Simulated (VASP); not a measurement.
# ZnAu: structure and properties in VASP

Aim: relax ZnAu, then compute properties on the relaxed cell. The steps: full relaxation (PBEsol), second relaxation, single point with fields (PBEsol), bands along the symmetry lines (PBEsol), density of states (PBEsol), volume scan with PBEsol, fit for PBEsol and optical spectrum (PBEsol). The cell is invented: it takes the structure of COD entry 9008804, MgAu (space group 221 there), with some of its atoms replaced by other elements, volume scaled by an estimate. It may not be a known or stable phase. The atoms of the start are displaced at random from the sites of a Pm-3m cell.

Program: VASP 6.6.1. Level of theory: PBEsol; plane waves and PAW (Au, Zn); invented cell. Results are calculated unless marked as measured.

## (1) Set-up

Before any relaxation, the start is as follows. The structure is tetragonal, space group P4mm (No. 99). That holds within 0.01 Å; VASP, at its tighter tolerance, finds 1 operation. Conventional cell: a = 2.998 Å, b = 2.998 Å, c = 2.998 Å, α = 90.00°, β = 90.00°, γ = 90.00°. Nearest to Au lie 8 Zn at 2.59 to 2.60 Å. Zn has 8 Au at 2.59 to 2.60 Å nearest. It derives from MgAu. it takes the structure of COD entry 9008804, MgAu (space group 221 there), with some of its atoms replaced by other elements, volume scaled by an estimate. Farther neighbours are not listed.

Structure file:

```xyz
2
Lattice="2.9981 0.0000 0.0000 0.0000 2.9981 0.0000 0.0000 0.0000 2.9981" Properties=species:S:1:pos:R:3 pbc="T T T"
Au    0.0025    0.0087    0.0027
Zn    1.5020    1.5100    1.4923
```

## (2) Full relaxation (PBEsol)

The start need not lie at this functional's minimum. ISIF = 3 frees volume, shape and positions, and EDIFFG sets the threshold on forces and stress at which the search stops. PBEsol restores the gradient expansion of exchange and is tuned for the cells of solids.

INCAR

```
SYSTEM = ZnAu
PREC = Accurate
ENCUT = 400
EDIFF = 1E-06
NELM = 100
ISMEAR = 1
SIGMA = 0.2
LREAL = .FALSE.
ALGO = Normal
GGA = PS
LORBIT = 11
LWAVE = .FALSE.
LCHARG = .FALSE.
IBRION = 2
NSW = 60
ISIF = 3
EDIFFG = -0.01
```

POSCAR

```
ZnAu
1.0
    2.9980890000      0.0000000000      0.0000000000
    0.0000000000      2.9980890000      0.0000000000
    0.0000000000      0.0000000000      2.9980890000
Au Zn
1 1
Direct
    0.0008270000      0.0029150000      0.0008910000
    0.5010020000      0.5036610000      0.4977670000
```

KPOINTS

```
Automatic mesh
0
Gamma
6 6 6
0 0 0
```

Potentials, in the order of the species: Au and Zn (PBE family, release 64).

On the command line:

```
> mpirun -np 1 vasp_std
```

Then come: second relaxation; single point with fields (PBEsol); bands along the symmetry lines (PBEsol); density of states (PBEsol); volume scan with PBEsol, volume scale 0.94; volume scan with PBEsol, volume scale 0.96; volume scan with PBEsol, volume scale 0.98; volume scan with PBEsol, volume scale 1; volume scan with PBEsol, volume scale 1.02; volume scan with PBEsol, volume scale 1.04; volume scan with PBEsol, volume scale 1.06; comparing the runs; fit for PBEsol; optical spectrum (PBEsol).

**Question.** What will these runs give for the relaxed volume and bulk modulus from the fit?

With PBEsol, ZnAu relaxes to 15.31 Å³/atom in space group Pm-3m, comes out as a metal and has a bulk modulus of 135 GPa. Bands along the symmetry lines (PBEsol): Of the bands kept, 2 cross the Fermi level on this path. Spin-orbit coupling is left out, and with elements this heavy it would split and shift bands near the Fermi level.

| Property | Result |
| --- | --- |
| relaxed volume | 15.31 Å³/atom |
| band gap | none, a metal |
| bulk modulus from the fit | 135 GPa |
| volume from the fit | 15.3 Å³/atom |

The k-sampling is coarse for a metal, so the Fermi level, pressures and the shape of the cell carry errors. With an odd electron count and no spin the cell is a metal by construction. No search among competing phases was made. All values are for a static lattice at zero temperature.

Wall times in the study that this comes from, which may hold more runs than are used here (VASP, PBEsol, ZnAu, 2 atoms, cutoff 400 eV), all on 1 MPI rank of AMD EPYC 7R43 (Zen 3), shared host:

| run | k-mesh | runs | wall time |
| --- | --- | --- | --- |
| cell relaxation | 6×6×6 | 2 | 10 s to 2 min each |
| SCF | 6×6×6 | 6 | 5.4 to 8.4 s each |
| SCF and bands | 6×6×6 | 1 | 22 s |
| SCF and DOS | 9×9×9 | 1 | 11 s |
| SCF and optical response | 9×9×9 | 1 | 19 s |

[Lines on the potential files, build, host, timing and source positions are cut from VASP's logs without a mark.]

[Logs are printed without paths, hosts, clocks, repeated set-up lines and the standing remarks that a program may print on its own settings, such as how far it seeks lower states.]

[Hosts, paths, dates, database ids (printed as entryN), source tags and the programs' standing remarks are cut or masked in the printed files.]

[A measured line is paired with the nearest computed mode of its activity, which favours agreement.]

[In band tables of VASP the shares of atoms and orbitals are scaled to a sum of 1 inside the atoms' spheres.]
